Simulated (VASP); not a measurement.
## AcBr3: NMR shieldings

Aim: NMR shielding tensors and field gradients of AcBr3. The cell has space group P6_3/m. The start is a cell from a database of measured crystal structures.

Program: VASP 6.6.1. Level of theory: LDA; plane waves and PAW (Ac, Br), in the first sound run; inputs show where later runs differ. Results are calculated unless marked as measured.

The database entry behind the starting cell is an old determination (1948), so it need not match the best structure at ambient conditions.

## Step 1: Set-up

It takes space group P6_3/m (No. 176, hexagonal). The conventional cell has a = 8.070 Å, b = 8.070 Å, c = 4.690 Å, α = 90.00°, β = 90.00°, γ = 120.00°. Nearest to Ac lie 9 Br at 3.20 to 3.22 Å. Br has 3 Ac at 3.20 to 3.22 Å nearest. Farther neighbours and most contacts between anions are not listed.

As a file:

```xyz
8
Lattice="8.0700 0.0000 0.0000 -4.0350 6.9888 0.0000 0.0000 0.0000 4.6900" Properties=species:S:1:pos:R:3 pbc="T T T"
Ac    4.0350    2.3296    3.5175
Ac    0.0000    4.6592    1.1725
Br   -1.3437    6.4088    3.5175
Br    4.8783    4.3680    1.1725
Br    2.1870    4.9481    3.5175
Br    5.3787    0.5801    1.1725
Br   -0.8433    2.6208    3.5175
Br    1.8480    2.0407    1.1725
```

## Step 2: Ground state

A ground-state run shows first whether the cell has a gap, which the response steps need; its size sets how fine their mesh has to be.

File INCAR:

```
SYSTEM = AcBr3
PREC = Accurate
ENCUT = 400
EDIFF = 1E-07
NELM = 100
ISMEAR = 0
SIGMA = 0.01
LREAL = .FALSE.
ALGO = Normal
GGA = CA
NBANDS = 40
LASPH = .TRUE.
LORBIT = 11
LWAVE = .FALSE.
LCHARG = .FALSE.
KPAR = 4
NCORE = 2
```

File POSCAR:

```
AcBr3
1.0
    8.0700000000      0.0000000000      0.0000000000
   -4.0350000000      6.9888250085      0.0000000000
    0.0000000000      0.0000000000      4.6900000000
Ac Br
2 6
Direct
    0.6666666667      0.3333333333      0.7500000000
    0.3333333333      0.6666666667      0.2500000000
    0.2919999999      0.9170000000      0.7500000000
    0.9170000000      0.6250000001      0.2500000000
    0.6250000001      0.7080000001      0.7500000000
    0.7080000001      0.0830000000      0.2500000000
    0.0830000000      0.3749999999      0.7500000000
    0.3749999999      0.2919999999      0.2500000000
```

File KPOINTS:

```
Automatic mesh
0
Gamma
3 3 4
0 0 0
```

PAW data sets: Ac and Br (PBE family, release 64).

The run is started by

```
> mpirun -np 8 vasp_std
```

Log:

```text
[banner, memory and clock lines left out]
running    8 mpi-ranks, on    1 nodes
 distrk:  each k-point on    2 cores,    4 groups
 distr:  one band on    2 cores,    1 groups

 POSCAR found type information on POSCAR AcBr
 POSCAR found :  2 types and       8 ions
|                                                                             |
|               ----> ADVICE to this user running VASP <----                  |
|                                                                             |
|     You enforced a specific xc type in the INCAR file but a different       |
|     [... a line on the potential file left out ...]
|     I HOPE YOU KNOW WHAT YOU ARE DOING!                                     |
|                                                                             |

 LDA part: xc-table for (Slater(with rela. corr.)+CA(PZ))
 , standard interpolation
 POSCAR, INCAR and KPOINTS ok, starting setup
 FFT: planning ... GRIDC
 FFT: planning ... GRID_SOFT
 FFT: planning ... GRID
 WAVECAR not read
 entering main loop
       N       E                     dE             d eps       ncg     rms          rms(c)
DAV:   1     0.628823370505E+03    0.62882E+03   -0.21539E+04   720   0.113E+03
DAV:   2     0.596211280948E+02   -0.56920E+03   -0.55984E+03   992   0.320E+02
DAV:   3    -0.352540308172E+02   -0.94875E+02   -0.93636E+02  1112   0.122E+02
DAV:   4    -0.393660088860E+02   -0.41120E+01   -0.40961E+01  1032   0.312E+01
DAV:   5    -0.396105999347E+02   -0.24459E+00   -0.24439E+00  1280   0.627E+00    0.181E+01
DAV:   6    -0.391081002063E+02    0.50250E+00   -0.10659E+00   904   0.418E+00    0.118E+01
DAV:   7    -0.391038342282E+02    0.42660E-02   -0.13727E+00  1200   0.482E+00    0.140E+00
DAV:   8    -0.390645774927E+02    0.39257E-01   -0.37681E-01   864   0.275E+00    0.500E-01
DAV:   9    -0.390663672252E+02   -0.17897E-02   -0.42761E-02   904   0.106E+00    0.187E-01
DAV:  10    -0.390665349448E+02   -0.16772E-03   -0.35855E-03  1320   0.277E-01    0.104E-01
DAV:  11    -0.390665535103E+02   -0.18566E-04   -0.14566E-04   960   0.542E-02    0.210E-02
DAV:  12    -0.390665489357E+02    0.45747E-05   -0.17129E-05  1032   0.235E-02    0.118E-02
DAV:  13    -0.390665522717E+02   -0.33361E-05   -0.36194E-05  1176   0.252E-02    0.943E-03
DAV:  14    -0.390665503763E+02    0.18954E-05   -0.71172E-06  1024   0.138E-02    0.353E-03
DAV:  15    -0.390665501599E+02    0.21641E-06   -0.27328E-06  1192   0.642E-03    0.177E-03
DAV:  16    -0.390665501564E+02    0.35643E-08   -0.16469E-07   648   0.176E-03
   1 F= -.39066550E+02 E0= -.39066550E+02  d E =-.581333E-88
```

The job ended after 38 s (8 MPI ranks of AMD EPYC 7R43, shared host; peak memory 1.4 GiB).

The logs omit lines about the potential files and the build; timing stands in the text.

OUTCAR, selected parts (step 2):

```text
ion  position               nearest neighbor table
   1  0.667  0.333  0.750-   7 3.20   3 3.20   5 3.20   6 3.22   6 3.22   4 3.22   4 3.22   8 3.22
                             8 3.22
   2  0.333  0.667  0.250-   4 3.20   6 3.20   8 3.20   3 3.22   3 3.22   7 3.22   7 3.22   5 3.22
                             5 3.22
   3  0.292  0.917  0.750-   1 3.20   2 3.22   2 3.22
   4  0.917  0.625  0.250-   2 3.20   1 3.22   1 3.22
   5  0.625  0.708  0.750-   1 3.20   2 3.22   2 3.22
   6  0.708  0.083  0.250-   2 3.20   1 3.22   1 3.22
   7  0.083  0.375  0.750-   1 3.20   2 3.22   2 3.22
   8  0.375  0.292  0.250-   2 3.20   1 3.22   1 3.22

  LATTYP: Found a hexagonal cell.
 ALAT       =     8.0700000000
 C/A-ratio  =     0.5811648079

 Subroutine GETGRP returns: Found 12 space group operations
 (whereof  6 operations were pure point group operations)

The static configuration has the point symmetry S_6 .
 The point group associated with its full space group is C_6h.

 Found      9 irreducible k-points:

   k-points           NKPTS =      9   k-points in BZ     NKDIM =      9   number of bands    NBANDS=     40

   dimension x,y,z NGX =    54 NGY =   54 NGZ =   32
   dimension x,y,z NGXF=   108 NGYF=  108 NGZF=   64

   ENCUT  =  400.0 eV  29.40 Ry    5.42 a.u.  13.16 13.16  7.65*2*pi/ulx,y,z

   NELECT =      64.0000    total number of electrons

 k-points in reciprocal lattice and weights: Automatic mesh
   0.00000000  0.00000000  0.00000000       0.028
   0.33333333 -0.00000000  0.00000000       0.167
   0.33333333  0.33333333  0.00000000       0.056
   0.00000000  0.00000000  0.25000000       0.056
   0.33333333 -0.00000000  0.25000000       0.333
   0.33333333  0.33333333  0.25000000       0.111
   0.00000000  0.00000000  0.50000000       0.028
   0.33333333 -0.00000000  0.50000000       0.167
   0.33333333  0.33333333  0.50000000       0.056

 average (electrostatic) potential at core
       1 -74.4785       2 -74.4785       3 -62.5425       4 -62.5425       5 -62.5425
       6 -62.5425       7 -62.5425       8 -62.5425

 E-fermi :   1.3678

 k-point     1 :       0.0000    0.0000    0.0000
  band No.  band energies     occupation
    ...
     28       0.3589      2.00000
     29       0.6369      2.00000
     30       1.2062      2.00000
     31       1.2062      2.00000
     32       1.2284      2.00000
     33       5.0047      0.00000
     34       5.7559      0.00000
     35       5.7739      0.00000
     36       5.7739      0.00000
     37       6.1681      0.00000
    ...

 k-point     2 :       0.3333   -0.0000    0.0000
  band No.  band energies     occupation
    ...
     28       0.5272      2.00000
     29       0.6030      2.00000
     30       0.9023      2.00000
     31       0.9364      2.00000
     32       1.1586      2.00000
     33       5.3874      0.00000
     34       5.5450      0.00000
     35       5.8794      0.00000
     36       5.9861      0.00000
     37       6.2110      0.00000
    ...

 k-point     3 :       0.3333    0.3333    0.0000
  band No.  band energies     occupation
    ...
     28       0.5485      2.00000
     29       0.5485      2.00000
     30       0.9105      2.00000
     31       1.0143      2.00000
     32       1.0143      2.00000
     33       5.6676      0.00000
     34       5.6676      0.00000
     35       5.7418      0.00000
     36       5.8540      0.00000
     37       6.1686      0.00000
    ...

  Total       -4.7386298     -4.7386298     -4.8799003     -0.0000000      0.0000000      0.0000000
  in kB      -28.7020436    -28.7020436    -29.5577240     -0.0000001      0.0000000      0.0000000
  external PRESSURE =     -28.9872704 kB  Pullay stress =       0.0000000 kB

  energy-cutoff  :      400.00
  volume of cell :      264.52
      direct lattice vectors                 reciprocal lattice vectors
     8.070000000  0.000000000  0.000000000     0.123915737  0.071542784  0.000000000
    -4.035000000  6.988825009  0.000000000     0.000000000  0.143085569  0.000000000
     0.000000000  0.000000000  4.690000000     0.000000000  0.000000000  0.213219616

 POSITION                                       TOTAL-FORCE (eV/Angst)
 -----------------------------------------------------------------------------------
      4.03500      2.32961      3.51750         0.000000      0.000000     -0.000000
     -0.00000      4.65922      1.17250         0.000000      0.000000      0.000000
     -1.34366      6.40875      3.51750         0.352903     -0.110469     -0.000000
      4.87831      4.36802      1.17250         0.080783     -0.360857      0.000000
      2.18697      4.94809      3.51750        -0.272120     -0.250388     -0.000000
      5.37866      0.58007      1.17250        -0.352903      0.110469     -0.000000
     -0.84331      2.62081      3.51750        -0.080783      0.360857     -0.000000
      1.84803      2.04074      1.17250         0.272120      0.250388      0.000000
 -----------------------------------------------------------------------------------
    total drift:                               -0.000001      0.000000     -0.000000

  FREE ENERGIE OF THE ION-ELECTRON SYSTEM (eV)
  ---------------------------------------------------
  free  energy   TOTEN  =       -39.0665501564 eV

  energy  without entropy=      -39.0665501564  energy(sigma->0) =      -39.06655016

 total charge
# of ion       s       p       d       f       tot
--------------------------------------------------
    1        2.040   5.660   0.406   0.106   8.212
    2        2.040   5.660   0.406   0.106   8.212
    3        1.602   3.238   0.010   0.000   4.850
    4        1.602   3.238   0.010   0.000   4.850
    5        1.602   3.238   0.010   0.000   4.850
    6        1.602   3.238   0.010   0.000   4.850
    7        1.602   3.238   0.010   0.000   4.850
    8        1.602   3.238   0.010   0.000   4.850
--------------------------------------------------
tot         13.690  30.747   0.874   0.212  45.523

[... 3 further parts left out ...]
```

The gap is read on the k-mesh alone, so it is an upper bound where the band edges lie off the mesh. The PAW data sets were made with PBE, a small mismatch for LDA.

A gap read on the k-mesh alone can miss the band edges.

Numbers from this step:

```yaml
free_energy_toten: -39.07 eV
fermi_energy: 1.368 eV
pressure: -2.899 GPa
gap_on_the_k_mesh: 3.776 eV
least_direct_gap_on_the_k_mesh: 3.776 eV
```

The cell has a gap of 3.78 eV on this mesh and a pressure of -2.9 GPa, which holds the misfit of the given cell and coordinates with this functional, and any error of cutoff, mesh and data sets. Spin-orbit coupling is left out, which can shift or reorder these edges. Forces of up to 0.37 eV/Å remain in these settings, with PBE data sets under LDA.

[end of part 1 of 3]

[Lines on the potential files, build, host, timing and source positions are cut from VASP's logs without a mark.]

[Logs are printed without paths, hosts, clocks, repeated set-up lines and the standing remarks that a program may print on its own settings, such as how far it seeks lower states.]

[Hosts, paths, dates, database ids (printed as entryN), source tags and the programs' standing remarks are cut or masked in the printed files.]
